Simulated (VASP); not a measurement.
# NaAl15N15 (a cell with a defect) in VASP: a series of runs, part 2 of 2

VASP 6.6.1. The steps go on from the part before.

## 4. Single point, PBE

INCAR

```
SYSTEM = NaAl15N15
  ALGO = Normal
  EDIFF = 1E-7
  ENCUT = 520
  GGA = PE
  ISIF = 2
  ISMEAR = 0
  LASPH = .TRUE.
  LCHARG = .FALSE.
  LREAL = Auto
  LWAVE = .FALSE.
  NBANDS = 84
  NELECT = 126.0
  NELM = 100
  PREC = Accurate
  SIGMA = 0.01
```

KPOINTS

```
Automatic mesh
0
Gamma
  1 1 1
  0.25 0.25 0.25
```

POSCAR

```
NaAl15N15
1.0
    6.2595139102      0.0000000601      0.0000000000
   -3.1297570100      5.4208980298      0.0000000000
    0.0000000000      0.0000000000     10.0348065900
Al Na N
15 1 15
Direct
    0.3304890515      0.1693677146      0.1843903239
    0.3310211662      0.1689782650      0.7591192827
    0.1585885101      0.3415801612      0.9933933074
    0.3339481832      0.6743419103      0.2504811755
    0.1442204935      0.7716381222      0.5144274662
    0.3346025497      0.6616678443      0.7531298171
    0.1566405430      0.8222082599      0.9978698371
    0.8256479651      0.1659712718      0.2504515901
    0.7288714132      0.3558829239      0.5144539006
    0.8383226497      0.1653807104      0.7531809057
    0.6778799326      0.3435371955      0.9979768351
    0.8292215641      0.6705214692      0.2510110257
    0.6603571226      0.8395620485      0.5038512509
    0.8282469362      0.6719840810      0.7526652036
    0.6637717462      0.8363077832      1.0024291391
    0.2011948717      0.2987037871      0.4837417936
    0.1624006641      0.3378465707      0.1897608999
    0.3317945241      0.1683177728      0.9561365309
    0.1695743528      0.3302735878      0.7086334829
    0.3462026017      0.6974783255      0.4337004630
    0.1588082135      0.8292308209      0.1888542969
    0.3328827601      0.6744698724      0.9418851058
    0.1680466463      0.8352402400      0.6942450028
    0.8024256197      0.1534952813      0.4336376817
    0.6704325415      0.3407441609      0.1889121582
    0.8255944577      0.1672780147      0.9419467282
    0.6649399249      0.3321784213      0.6942603873
    0.8300543729      0.6697269584      0.4438356354
    0.6661459515      0.8336805777      0.1894263682
    0.8285178074      0.6716273586      0.9393192241
    0.6658215329      0.8341118190      0.6924908705
```

The run is started by

```sh
$ cat potpaw_PBE.64/Al/POTCAR potpaw_PBE.64/Na_pv/POTCAR potpaw_PBE.64/N/POTCAR > POTCAR
$ mpirun -np 1 vasp_std > vasp.out
```

Wall time 6.2 min (1 thread of AMD EPYC 7R43 (Zen 3), shared host); peak memory 0.43 GiB.

The run converged. Its results:

```yaml
Free_energy: -229.6365 eV
Largest_force: 0.315 eV/Å
```

Forces in eV/Å, atoms in the order of the input:
```
Al   0.174 -0.114 -0.007
Al   0.173 -0.087 -0.001
Al  -0.153  0.082 -0.008
Al   0.102 -0.052 -0.015
Al   0.007  0.160  0.072
Al   0.089 -0.049 -0.014
Al  -0.097  0.083  0.020
Al   0.106 -0.065 -0.019
Al  -0.141 -0.096  0.079
Al   0.075 -0.053 -0.012
Al  -0.120  0.036  0.008
Al   0.090 -0.055  0.018
Al  -0.085  0.039  0.012
Al   0.140 -0.090  0.022
Al  -0.139  0.083  0.014
Na  -0.001  0.004 -0.040
N   -0.267  0.136  0.097
N    0.179 -0.105  0.055
N   -0.217  0.134 -0.039
N    0.118 -0.195 -0.033
N   -0.109  0.141 -0.050
N    0.215 -0.125 -0.005
N   -0.144  0.066  0.097
N    0.225  0.010 -0.030
N   -0.167  0.053 -0.048
N    0.222 -0.126 -0.004
N   -0.128  0.080  0.094
N    0.011  0.003 -0.106
N   -0.149  0.091 -0.010
N    0.172 -0.101 -0.045
N   -0.181  0.111 -0.102
```

Levels at points of the mesh, in eV from the Fermi level:
| k point | band 60 | band 61 | band 62 | band 63 | band 64 | band 65 | band 66 | band 67 |
| --- | --- | --- | --- | --- | --- | --- | --- | --- |
| (0.25, 0.25, 0.25) | -1.26 | -1.00 | -0.85 | -0.18 | 2.07 | 3.75 | 4.12 | 4.58 |

Caveat: the k points lie up to 1.16 Å⁻¹ apart; the cell carries a net charge on a neutralising background, which shifts energy and pressure; the cell is charged against a uniform background, so pressure and absolute levels hang on convention.

## 5. Single point, PBE

INCAR

```
SYSTEM = NaAl15N15
ALGO     = Normal         ! electronic algorithm
EDIFF    = 1E-6           ! SCF threshold, eV
ENCUT    = 520            ! plane-wave cutoff, eV
GGA      = PE             ! functional
ISIF     = 2              ! what is computed and relaxed
ISMEAR   = 0              ! smearing method
LASPH    = .True.         ! aspherical terms in the spheres
LCHARG   = .False.        ! write CHGCAR
LREAL    = Auto         
LWAVE    = .False.        ! write WAVECAR
NBANDS   = 84             ! bands
NELECT   = 128.0        
NELM     = 60             ! most SCF steps
PREC     = Accurate       ! precision mode
SIGMA    = 0.01           ! smearing width, eV
```

KPOINTS is that of step 4.

POSCAR

```
NaAl15N15
1.0
    6.2595139128      0.0000000578      0.0000000000
   -3.1297570064      5.4208980350      0.0000000000
    0.0000000000      0.0000000000     10.0348065929
Al Na N
15 1 15
Direct
    0.3371211143      0.1626232738      0.2533073010
    0.3315822274      0.1688458538      0.7525980410
    0.1664738213      0.3333933772      0.9957491941
    0.3352993518      0.6662131759      0.2511024421
    0.1680682738      0.8275934293      0.4958667680
    0.3303170333      0.6648638536      0.7503456160
    0.1652599637      0.8338317809      1.0014087137
    0.8339949967      0.1647598468      0.2510474022
    0.6728617463      0.3321259575      0.4958398703
    0.8347578259      0.1695709192      0.7503443527
    0.6659981922      0.3346337002      1.0013851690
    0.8323402505      0.6671045461      0.2522135623
    0.6615115376      0.8385184855      0.4982835054
    0.8314372210      0.6693223720      0.7465316447
    0.6657654236      0.8340752295      0.9994695890
    0.1867647419      0.3132296002      0.4961969201
    0.1711588834      0.3298454809      0.1888538320
    0.3343341223      0.1655615531      0.9428456544
    0.1669338289      0.3323419237      0.7137485877
    0.3453096471      0.6947145170      0.4323896429
    0.1644750681      0.8291025552      0.1899904750
    0.3321216130      0.6728481335      0.9424418276
    0.1680028936      0.8366560854      0.6874725793
    0.8053037373      0.1545332023      0.4323436326
    0.6701053810      0.3345157706      0.1900525690
    0.8269794889      0.1676573209      0.9424147226
    0.6643669837      0.3331756220      0.6873668410
    0.8311951152      0.6689011247      0.4420956495
    0.6696776579      0.8302509789      0.1867638743
    0.8317626433      0.6681768267      0.9377255837
    0.6653858850      0.8343468334      0.6914221270
```

The run is started by

```sh
$ cat potpaw_PBE.64/Al/POTCAR potpaw_PBE.64/Na_pv/POTCAR potpaw_PBE.64/N/POTCAR > POTCAR
$ mpirun -np 1 vasp_std > vasp.out
```

Wall time 6 min (1 thread of AMD EPYC 7R43 (Zen 3), shared host); peak memory 0.43 GiB.

The run converged. Its results:

```yaml
Free_energy: -214.9806 eV
Largest_force: 0.315 eV/Å
```

Forces on the atoms (eV/Å):
```
Al   0.117 -0.088 -0.058
Al   0.161 -0.079  0.010
Al  -0.112  0.070 -0.054
Al   0.099 -0.001  0.062
Al   0.266  0.031  0.082
Al   0.094 -0.074 -0.026
Al  -0.124  0.071 -0.010
Al   0.068 -0.087  0.060
Al   0.099 -0.239  0.088
Al   0.110 -0.054 -0.024
Al  -0.117  0.066 -0.004
Al   0.092 -0.058 -0.108
Al  -0.278  0.148  0.008
Al   0.159 -0.090  0.060
Al  -0.116  0.065  0.020
Na  -0.022  0.016 -0.094
N   -0.171  0.038  0.183
N    0.182 -0.103  0.060
N   -0.197  0.156 -0.046
N    0.033 -0.102  0.059
N   -0.119  0.129 -0.036
N    0.214 -0.120 -0.017
N   -0.168  0.044  0.085
N    0.106  0.036  0.054
N   -0.146  0.097 -0.049
N    0.203 -0.116 -0.002
N   -0.156  0.062  0.104
N   -0.141  0.080 -0.260
N   -0.138  0.086 -0.005
N    0.161 -0.093 -0.008
N   -0.162  0.108 -0.134
```

Levels at points of the mesh, in eV from the Fermi level:
```csv
k point,band 61,band 62,band 63,band 64,band 65,band 66,band 67,band 68
"(0.25, 0.25, 0.25)",-1.54,-1.28,-0.65,-0.05,2.44,3.12,4.26,4.55
```

Caveat: the k points lie up to 1.16 Å⁻¹ apart; the cell carries a net charge on a neutralising background, which shifts energy and pressure; the cell is charged against a uniform background, so pressure and absolute levels hang on convention.

## 6. Single point, PBE

INCAR

```
  ALGO = Normal
  EDIFF = 1E-6
  ENCUT = 520
  GGA = PE
  ISIF = 2
  ISMEAR = 0
  LASPH = T
  LCHARG = F
  LREAL = Auto
  LWAVE = F
  NBANDS = 84
  NELECT = 126.0
  NELM = 100
  PREC = Accurate
  SIGMA = 0.01
```

KPOINTS is that of step 5.

POSCAR

```
NaAl15N15
1.0
    6.2595139128      0.0000000578      0.0000000000
   -3.1297570064      5.4208980350      0.0000000000
    0.0000000000      0.0000000000     10.0348065929
Al Na N
15 1 15
Direct
    0.3304890515      0.1693677146      0.1843903239
    0.3310211662      0.1689782650      0.7591192827
    0.1585885101      0.3415801612      0.9933933074
    0.3339481832      0.6743419103      0.2504811755
    0.1442204935      0.7716381222      0.5144274662
    0.3346025497      0.6616678443      0.7531298171
    0.1566405430      0.8222082599      0.9978698371
    0.8256479651      0.1659712718      0.2504515901
    0.7288714132      0.3558829239      0.5144539006
    0.8383226497      0.1653807104      0.7531809057
    0.6778799326      0.3435371955      0.9979768351
    0.8292215641      0.6705214692      0.2510110257
    0.6603571226      0.8395620485      0.5038512509
    0.8282469362      0.6719840810      0.7526652036
    0.6637717462      0.8363077832      1.0024291391
    0.2011948717      0.2987037871      0.4837417936
    0.1624006641      0.3378465707      0.1897608999
    0.3317945241      0.1683177728      0.9561365309
    0.1695743528      0.3302735878      0.7086334829
    0.3462026017      0.6974783255      0.4337004630
    0.1588082135      0.8292308209      0.1888542969
    0.3328827601      0.6744698724      0.9418851058
    0.1680466463      0.8352402400      0.6942450028
    0.8024256197      0.1534952813      0.4336376817
    0.6704325415      0.3407441609      0.1889121582
    0.8255944577      0.1672780147      0.9419467282
    0.6649399249      0.3321784213      0.6942603873
    0.8300543729      0.6697269584      0.4438356354
    0.6661459515      0.8336805777      0.1894263682
    0.8285178074      0.6716273586      0.9393192241
    0.6658215329      0.8341118190      0.6924908705
```

Potentials or basis: VASP PAW PBE potentials, release 64 (Al, Na_pv, N).

The run is started by

```sh
$ cat potpaw_PBE.64/Al/POTCAR potpaw_PBE.64/Na_pv/POTCAR potpaw_PBE.64/N/POTCAR > POTCAR
$ mpirun -np 1 vasp_std > vasp.out
```

Run time: 6 min. Hardware: 1 thread of AMD EPYC 7R43 (Zen 3), shared host; peak memory 0.44 GiB.

The run converged. Its results:

```yaml
Free_energy: -229.6365 eV
Largest_force: 0.315 eV/Å
```

Forces on the atoms (eV/Å):
```
Al   0.174 -0.114 -0.007
Al   0.173 -0.087 -0.001
Al  -0.153  0.082 -0.008
Al   0.102 -0.052 -0.015
Al   0.007  0.160  0.073
Al   0.089 -0.049 -0.014
Al  -0.097  0.083  0.020
Al   0.106 -0.065 -0.019
Al  -0.141 -0.096  0.079
Al   0.075 -0.053 -0.012
Al  -0.120  0.036  0.008
Al   0.090 -0.055  0.018
Al  -0.085  0.039  0.012
Al   0.140 -0.090  0.022
Al  -0.139  0.083  0.014
Na   0.000  0.004 -0.040
N   -0.267  0.137  0.097
N    0.179 -0.105  0.055
N   -0.217  0.134 -0.040
N    0.118 -0.195 -0.033
N   -0.109  0.141 -0.049
N    0.215 -0.125 -0.005
N   -0.144  0.066  0.097
N    0.225  0.010 -0.030
N   -0.167  0.054 -0.048
N    0.222 -0.127 -0.004
N   -0.128  0.079  0.094
N    0.011  0.004 -0.106
N   -0.149  0.091 -0.010
N    0.172 -0.101 -0.045
N   -0.181  0.111 -0.102
```

Levels at points of the mesh, in eV from the Fermi level:
```tsv
k point	band 61	band 62	band 63	band 64	band 65	band 66
(0.25, 0.25, 0.25)	-1.00	-0.85	-0.18	2.06	3.75	4.12
```

Caveat: the k points lie up to 1.16 Å⁻¹ apart; the cell carries a net charge on a neutralising background, which shifts energy and pressure; the cell is charged against a uniform background, so pressure and absolute levels hang on convention.
